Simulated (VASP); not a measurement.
# SrNi2As2: the relaxed cell at several levels of theory, part 2 of 3

Which functional gives which lattice for SrNi2As2? The starting structure is a computed structure from the Materials Project. The first relaxation on each setting starts from this cell expanded by 3 % in volume.

VASP 6.6.1.

Results so far: PBEsol 17.17 Å³ an atom.

## Step 3: Relaxation with LDA

Level of this step: LDA, spin-polarised from a ferromagnetic start; plane waves and PAW (Sr_sv, As, Ni) (VASP).

LDA, the lowest rung, knows the local density alone. This run starts from the cell of an earlier relaxation, which isn't shown; the restart sets up the plane waves anew.

File INCAR:

```
SYSTEM = SrNi2As2
PREC = Accurate
ENCUT = 450
EDIFF = 1E-06
NELM = 100
ISMEAR = 1
SIGMA = 0.15
LREAL = .FALSE.
ALGO = Normal
GGA = CA
NBANDS = 30
ISPIN = 2
MAGMOM = 0 0 0 1 1
LASPH = .TRUE.
LMAXMIX = 4
LORBIT = 11
LWAVE = .FALSE.
LCHARG = .FALSE.
KPAR = 16
IBRION = 2
NSW = 50
ISIF = 3
EDIFFG = -0.006
```

File POSCAR:

```
SrNi2As2
1.0
    0.0000000000     -4.0771567275      0.0000000000
   -4.0771567275      0.0000000000      0.0000000000
    2.0385783638     -2.0385783638     -5.0019527209
Sr As Ni
1 2 2
Direct
    0.0000000000      0.0000000000      0.0000000000
    0.3623591868      0.6376408132      0.2752816263
    0.6376408132      0.3623591868      0.7247183737
    0.2500000000      0.2500000000      0.5000000000
    0.7500000000      0.7500000000      0.5000000000
```

File KPOINTS:

```
Automatic mesh
0
Gamma
8 8 8
0 0 0
```

PAW data sets: Sr_sv, As and Ni (LDA family, release 64).

Started as:

```sh
> mpirun -np 16 vasp_std
```

Log:

```text
[banner, memory and clock lines left out]
running   16 mpi-ranks, on    1 nodes
[...]
[... a notice as in an earlier step ...]

 LDA part: xc-table for (Slater(with rela. corr.)+CA(PZ))
 , standard interpolation
 POSCAR, INCAR and KPOINTS ok, starting setup
[...]
entering main loop
       N       E                     dE             d eps       ncg     rms          rms(c)
DAV:   1     0.271809060629E+03    0.27181E+03   -0.16364E+04  7080   0.131E+03
DAV:   2    -0.101002689966E+02   -0.28191E+03   -0.26908E+03  7266   0.312E+02
DAV:   3    -0.310412844195E+02   -0.20941E+02   -0.20337E+02  8510   0.955E+01
DAV:   4    -0.318361463992E+02   -0.79486E+00   -0.78803E+00 11290   0.159E+01
[...]
DAV:  14    -0.295845109993E+02    0.38120E-04   -0.26041E-04 10176   0.191E-01    0.747E-02
DAV:  15    -0.295845173284E+02   -0.63291E-05   -0.49704E-05 11122   0.515E-02    0.428E-02
DAV:  16    -0.295845174855E+02   -0.15715E-06   -0.24392E-06  6070   0.794E-03
[...]
DAV:   6    -0.295844839272E+02    0.28663E-05   -0.76752E-06 11528   0.291E-02    0.196E-02
DAV:   7    -0.295844835066E+02    0.42066E-06   -0.22551E-06  6588   0.156E-02
   2 F= -.29584484E+02 E0= -.29585674E+02  d E =0.339790E-04  mag=    -0.0000
 trial-energy change:    0.000034  1 .order   -0.000003   -0.000101    0.000096
 step:   0.2857(harm=  0.5136)  dis= 0.00000  next Energy=   -29.584531 (dE=-0.136E-04)
[...]
N       E                     dE             d eps       ncg     rms          rms(c)
DAV:   1    -0.295854086686E+02   -0.92474E-03   -0.96799E-03  7920   0.118E+00    0.291E-01
DAV:   2    -0.295868308475E+02   -0.14222E-02   -0.14969E-02  8216   0.187E+00    0.407E-01
DAV:   3    -0.295845646368E+02    0.22662E-02   -0.67217E-03  8170   0.130E+00    0.587E-02
DAV:   4    -0.295845294374E+02    0.35199E-04   -0.29541E-04  9574   0.987E-02    0.487E-02
DAV:   5    -0.295845273413E+02    0.20961E-05   -0.91522E-06  9802   0.242E-02    0.373E-02
DAV:   6    -0.295845259504E+02    0.13909E-05   -0.31397E-06  8694   0.212E-02    0.964E-03
DAV:   7    -0.295845260039E+02   -0.53498E-07   -0.24435E-06  6124   0.101E-02
   3 F= -.29584526E+02 E0= -.29585720E+02  d E =-.851840E-05  mag=    -0.0000
[...]
reached required accuracy - stopping structural energy minimisation
```

The job ended after 48 s (16 MPI ranks of Intel Xeon 6975P-C (Granite Rapids), shared host; peak memory 5.5 GiB; 10 min of CPU time).

From OUTCAR (step 3):

```text
  Total       -0.0055167     -0.0055167     -0.0048628      0.0000000     -0.0000000      0.0000000
  in kB       -0.1063526     -0.1063526     -0.0937462      0.0000000     -0.0000000      0.0000000
  external PRESSURE =      -0.1021505 kB  Pullay stress =       0.0000000 kB

 POSITION                                       TOTAL-FORCE (eV/Angst)
 -----------------------------------------------------------------------------------
      2.03823     -2.03823     -5.00124         0.000000     -0.000000      0.000000
     -2.03823     -2.03823     -1.37675        -0.000000      0.000000      0.003553
      0.00000     -4.07645     -3.62449         0.000000     -0.000000     -0.003553
      0.00000     -2.03823     -2.50062        -0.000000      0.000000     -0.000000
     -2.03823     -4.07645     -2.50062        -0.000000      0.000000      0.000000
 -----------------------------------------------------------------------------------
    total drift:                                0.000000     -0.000000      0.000000

  FREE ENERGIE OF THE ION-ELECTRON SYSTEM (eV)
  ---------------------------------------------------
  free  energy   TOTEN  =       -29.5845260039 eV

  energy  without entropy=      -29.5881077343  energy(sigma->0) =      -29.58571991

 magnetization (x)
# of ion       s       p       d       tot
------------------------------------------
    1        0.000   0.000  -0.000   0.000
    2        0.000   0.000   0.000   0.000
    3        0.000   0.000   0.000   0.000
    4       -0.000  -0.000  -0.000  -0.000
    5       -0.000  -0.000  -0.000  -0.000
--------------------------------------------------
tot         -0.000   0.000  -0.000  -0.000

[... 2 parts as in an earlier step ...]

[... 2 further parts left out ...]
[key lines of the parts left out:]
E-fermi :   6.8100
```

With LDA the relaxed cell holds 16.622 Å³ an atom, -8.85 % against the starting cell, with a = 4.076 Å and c = 10.002 Å. That is -3.20 % from PBEsol.

## Step 4: Relaxation with PBE

PBE, the usual starting point, adds the gradient of the density. This run starts from the cell of an earlier relaxation, which isn't shown; the restart sets up the plane waves anew.

INCAR: that of step 3 with these lines changed.

```diff
@@ -9,3 +9,3 @@
 ALGO = Normal
-GGA = CA
+GGA = PE
 NBANDS = 30
```

File POSCAR:

```
SrNi2As2
1.0
    0.0000000000     -4.1678870398      0.0000000000
   -4.1678870398      0.0000000000      0.0000000000
    2.0839435199     -2.0839435199     -5.2471747997
Sr As Ni
1 2 2
Direct
    0.0000000000      0.0000000000      0.0000000000
    0.3594774737      0.6405225263      0.2810450525
    0.6405225263      0.3594774737      0.7189549475
    0.2500000000      0.2500000000      0.5000000000
    0.7500000000      0.7500000000      0.5000000000
```

KPOINTS is that of step 3.

Potentials, in the order of the species: Sr_sv, As and Ni (PBE family, release 64).

Started as:

```sh
> mpirun -np 16 vasp_std
```

Log:

```text
[banner, memory and clock lines left out]
running   16 mpi-ranks, on    1 nodes
[...]
[... a notice as in an earlier step ...]

 LDA part: xc-table for (Slater+PW92), standard interpolation
 POSCAR, INCAR and KPOINTS ok, starting setup
[...]
entering main loop
       N       E                     dE             d eps       ncg     rms          rms(c)
DAV:   1     0.264125600597E+03    0.26413E+03   -0.16322E+04  7080   0.127E+03
DAV:   2    -0.661365583764E+01   -0.27074E+03   -0.25841E+03  7320   0.300E+02
DAV:   3    -0.267497632802E+02   -0.20136E+02   -0.19556E+02  8532   0.912E+01
DAV:   4    -0.275250018952E+02   -0.77524E+00   -0.76946E+00 11562   0.153E+01
[...]
DAV:  15    -0.252693403712E+02   -0.81538E-06   -0.84123E-05 10862   0.730E-02    0.251E-02
DAV:  16    -0.252693415379E+02   -0.11667E-05   -0.96785E-06 10440   0.279E-02    0.150E-02
DAV:  17    -0.252693418139E+02   -0.27603E-06   -0.91137E-07  4832   0.867E-03
   1 F= -.25269342E+02 E0= -.25270715E+02  d E =-.252693E+02  mag=    -0.0004
[...]
reached required accuracy - stopping structural energy minimisation
```

Run time: 30 s. Hardware: 16 MPI ranks; peak memory 6.2 GiB; 6.1 min of CPU time.

Parts of OUTCAR (step 4):

```text
  Total        0.0007672      0.0007672     -0.0227294      0.0000000      0.0000000      0.0000000
  in kB        0.0134861      0.0134861     -0.3995221      0.0000000      0.0000000      0.0000000
  external PRESSURE =      -0.1241833 kB  Pullay stress =       0.0000000 kB

 POSITION                                       TOTAL-FORCE (eV/Angst)
 -----------------------------------------------------------------------------------
      0.00000      0.00000      0.00000        -0.000000     -0.000000      0.000000
     -2.08394     -2.08394     -1.47469        -0.000000      0.000000      0.001924
      0.00000     -4.16789     -3.77248         0.000000     -0.000000     -0.001924
      0.00000     -2.08394     -2.62359        -0.000000      0.000000     -0.000000
     -2.08394     -4.16789     -2.62359         0.000000     -0.000000      0.000000
 -----------------------------------------------------------------------------------
    total drift:                               -0.000000     -0.000000     -0.000000

  FREE ENERGIE OF THE ION-ELECTRON SYSTEM (eV)
  ---------------------------------------------------
  free  energy   TOTEN  =       -25.2693418139 eV

  energy  without entropy=      -25.2734616734  energy(sigma->0) =      -25.27071510

 magnetization (x)
# of ion       s       p       d       tot
------------------------------------------
    1        0.000   0.000  -0.000   0.000
    2       -0.000   0.000   0.000   0.000
    3       -0.000   0.000   0.000   0.000
    4       -0.000  -0.000  -0.000  -0.000
    5       -0.000  -0.000  -0.000  -0.000
--------------------------------------------------
tot         -0.000  -0.000  -0.001  -0.001

[... 2 parts as in an earlier step ...]

[... 2 further parts left out ...]
[key lines of the parts left out:]
E-fermi :   6.0925
```

With PBE the relaxed cell holds 18.230 Å³ an atom, -0.03 % against the starting cell, with a = 4.168 Å and c = 10.494 Å. That is +6.17 % from PBEsol.

## Step 5: Relaxation with PBEsol + D3(BJ)

D3 with Becke-Johnson damping keeps a finite attraction at short range. This run starts from the cell of an earlier relaxation, which isn't shown; the restart sets up the plane waves anew.

INCAR: that of step 4 with these lines changed.

```diff
@@ -9,3 +9,4 @@
 ALGO = Normal
-GGA = PE
+GGA = PS
+IVDW = 12
 NBANDS = 30
```

File POSCAR:

```
SrNi2As2
1.0
    0.0000000000     -4.0702267054      0.0000000000
   -4.0702267054      0.0000000000      0.0000000000
    2.0351133527     -2.0351133527     -4.9439233185
Sr As Ni
1 2 2
Direct
    0.0000000000      0.0000000000      0.0000000000
    0.3651295448      0.6348704552      0.2697409103
    0.6348704552      0.3651295448      0.7302590897
    0.2500000000      0.2500000000      0.5000000000
    0.7500000000      0.7500000000      0.5000000000
```

KPOINTS is that of step 4.

Started as:

```sh
> mpirun -np 16 vasp_std
```

Log:

```text
[banner, memory and clock lines left out]
running   16 mpi-ranks, on    1 nodes
[...]
[... a notice as in an earlier step ...]

 [... a notice as in an earlier step ...]

 LDA part: xc-table for (Slater+PW92), standard interpolation
 POSCAR, INCAR and KPOINTS ok, starting setup
[...]
entering main loop
       N       E                     dE             d eps       ncg     rms          rms(c)
DAV:   1     0.265373858354E+03    0.26537E+03   -0.16436E+04  7080   0.130E+03
DAV:   2    -0.964025678057E+01   -0.27501E+03   -0.26246E+03  7272   0.309E+02
DAV:   3    -0.297677679584E+02   -0.20128E+02   -0.19552E+02  8580   0.933E+01
DAV:   4    -0.305572247736E+02   -0.78946E+00   -0.78325E+00 11466   0.155E+01
[...]
DAV:  14    -0.278061232833E+02    0.14616E-03   -0.46363E-04  9690   0.274E-01    0.746E-02
DAV:  15    -0.278061316767E+02   -0.83934E-05   -0.81978E-05 10980   0.622E-02    0.432E-02
DAV:  16    -0.278061320608E+02   -0.38406E-06   -0.34675E-06  6842   0.974E-03
   1 F= -.30030422E+02 E0= -.30031548E+02  d E =-.300304E+02  mag=    -0.0006
[...]
reached required accuracy - stopping structural energy minimisation
```

Run time: 16 s. Hardware: 16 MPI ranks; peak memory 5.9 GiB.

Parts of OUTCAR (step 5):

```text
 Edisp (eV)   -2.22429

  Total      -0.00455    -0.00455    -0.00786     0.00000     0.00000     0.00000
  in kB      -0.08903    -0.08903    -0.15375     0.00000     0.00000     0.00000
  external pressure =       -0.11 kB  Pullay stress =        0.00 kB

 POSITION                                       TOTAL-FORCE (eV/Angst)
 -----------------------------------------------------------------------------------
      0.00000      0.00000      0.00000         0.000000      0.000000      0.000000
     -2.03511     -2.03511     -1.33358        -0.000000      0.000000      0.005203
      0.00000     -4.07023     -3.61034         0.000000     -0.000000     -0.005203
      0.00000     -2.03511     -2.47196        -0.000000     -0.000000      0.000000
     -2.03511     -4.07023     -2.47196        -0.000000     -0.000000      0.000000
 -----------------------------------------------------------------------------------
    total drift:                               -0.000000     -0.000000      0.000000

  FREE ENERGIE OF THE ION-ELECTRON SYSTEM (eV)
  ---------------------------------------------------
  free  energy   TOTEN  =       -30.0304216466 eV

  energy  without entropy=      -30.0338021158  energy(sigma->0) =      -30.03154847

 magnetization (x)
# of ion       s       p       d       tot
------------------------------------------
    1       -0.000   0.000  -0.000   0.000
    2       -0.000   0.000   0.000   0.000
    3       -0.000   0.000   0.000   0.000
    4       -0.000   0.000  -0.000  -0.000
    5       -0.000   0.000  -0.000  -0.000
--------------------------------------------------
tot         -0.000   0.000  -0.001  -0.001

[... 2 parts as in an earlier step ...]

[... 2 further parts left out ...]
[key lines of the parts left out:]
E-fermi :   6.9031
```

With PBEsol + D3(BJ) the relaxed cell holds 16.381 Å³ an atom, -10.17 % against the starting cell, with a = 4.070 Å and c = 9.888 Å. That is -4.60 % from PBEsol.

## Step 6: Relaxation with r2SCAN

r2SCAN adds the kinetic-energy density, costs more than a GGA and is run with LASPH. This run starts from the cell of an earlier relaxation, which isn't shown; the restart sets up the plane waves anew.

INCAR: that of step 5 with these lines changed.

```diff
@@ -9,4 +9,4 @@
 ALGO = Normal
-GGA = PS
-IVDW = 12
+METAGGA = R2SCAN
+LASPH = .TRUE.
 NBANDS = 30
@@ -14,3 +14,2 @@
 MAGMOM = 0 0 0 1 1
-LASPH = .TRUE.
 LMAXMIX = 4
```

File POSCAR:

```
SrNi2As2
1.0
    0.0000000000     -4.0720418587      0.0000000000
   -4.0720418587      0.0000000000      0.0000000000
    2.0360209293     -2.0360209293     -5.5160520021
Sr As Ni
1 2 2
Direct
    0.0000000000      0.0000000000      0.0000000000
    0.3542297393      0.6457702607      0.2915405214
    0.6457702607      0.3542297393      0.7084594786
    0.2500000000      0.2500000000      0.5000000000
    0.7500000000      0.7500000000      0.5000000000
```

KPOINTS is that of step 5.

Started as:

```sh
> mpirun -np 16 vasp_std
```

Log:

```text
[banner, memory and clock lines left out]
running   16 mpi-ranks, on    1 nodes
[...]
[... a notice as in an earlier step ...]

 [... a notice as in an earlier step ...]

 LDA part: xc-table for (None), standard interpolation
 POSCAR, INCAR and KPOINTS ok, starting setup
[...]
entering main loop
       N       E                     dE             d eps       ncg     rms          rms(c)
DAV:   1     0.221198529825E+03    0.22120E+03   -0.16766E+04  7080   0.131E+03
DAV:   2    -0.595408140886E+02   -0.28074E+03   -0.26815E+03  7296   0.308E+02
DAV:   3    -0.812216760568E+02   -0.21681E+02   -0.21072E+02  8572   0.967E+01
DAV:   4    -0.821291312578E+02   -0.90746E+00   -0.89654E+00 12098   0.163E+01
[...]
DAV:  15    -0.721163640000E+02    0.42737E-04   -0.85474E-05 10298   0.102E-01    0.463E-02
DAV:  16    -0.721163579614E+02    0.60387E-05   -0.50045E-05 10416   0.715E-02    0.162E-02
DAV:  17    -0.721163587824E+02   -0.82103E-06   -0.90867E-06  9142   0.179E-02
   1 F= -.72116359E+02 E0= -.72116736E+02  d E =-.721164E+02  mag=     0.0012
[...]
reached required accuracy - stopping structural energy minimisation
```

Elapsed: 52 s, on 16 MPI ranks; peak memory 6.4 GiB; 11 min of CPU time.

OUTCAR, selected parts (step 6):

```text
  Total        0.0132162      0.0132162      0.0268301      0.0000000     -0.0000000      0.0000000
  in kB        0.2315069      0.2315069      0.4699814      0.0000000     -0.0000000      0.0000000
  external PRESSURE =       0.3109984 kB  Pullay stress =       0.0000000 kB

 POSITION                                       TOTAL-FORCE (eV/Angst)
 -----------------------------------------------------------------------------------
      0.00000      0.00000      0.00000        -0.000000      0.000000      0.000000
     -2.03602     -2.03602     -1.60815        -0.000000      0.000000     -0.005085
     -0.00000     -4.07204     -3.90790         0.000000     -0.000000      0.005085
     -0.00000     -2.03602     -2.75803         0.000000     -0.000000      0.000000
     -2.03602     -4.07204     -2.75803        -0.000000      0.000000     -0.000000
 -----------------------------------------------------------------------------------
    total drift:                                0.000000     -0.000000      0.000000

  FREE ENERGIE OF THE ION-ELECTRON SYSTEM (eV)
  ---------------------------------------------------
  free  energy   TOTEN  =       -72.1163587824 eV

  energy  without entropy=      -72.1174913215  energy(sigma->0) =      -72.11673630

 magnetization (x)
# of ion       s       p       d       tot
------------------------------------------
    1        0.000   0.000   0.000   0.000
    2       -0.000  -0.000  -0.000  -0.000
    3       -0.000  -0.000  -0.000  -0.000
    4        0.000   0.000   0.000   0.000
    5        0.000   0.000   0.000   0.000
--------------------------------------------------
tot          0.000   0.000   0.001   0.001

[... 2 parts as in an earlier step ...]

[... 2 further parts left out ...]
[key lines of the parts left out:]
E-fermi :   6.0089
```

With r2SCAN the relaxed cell holds 18.293 Å³ an atom, +0.31 % against the starting cell, with a = 4.072 Å and c = 11.032 Å. That is +6.53 % from PBEsol.

(Continued in part 3 of 3.)

[Lines on the potential files, build, host, timing and source positions are cut from VASP's logs without a mark.]

[Logs are printed without paths, hosts, clocks, repeated set-up lines and the standing remarks that a program may print on its own settings, such as how far it seeks lower states.]

[Hosts, paths, dates, database ids (printed as entryN), source tags and the programs' standing remarks are cut or masked in the printed files.]
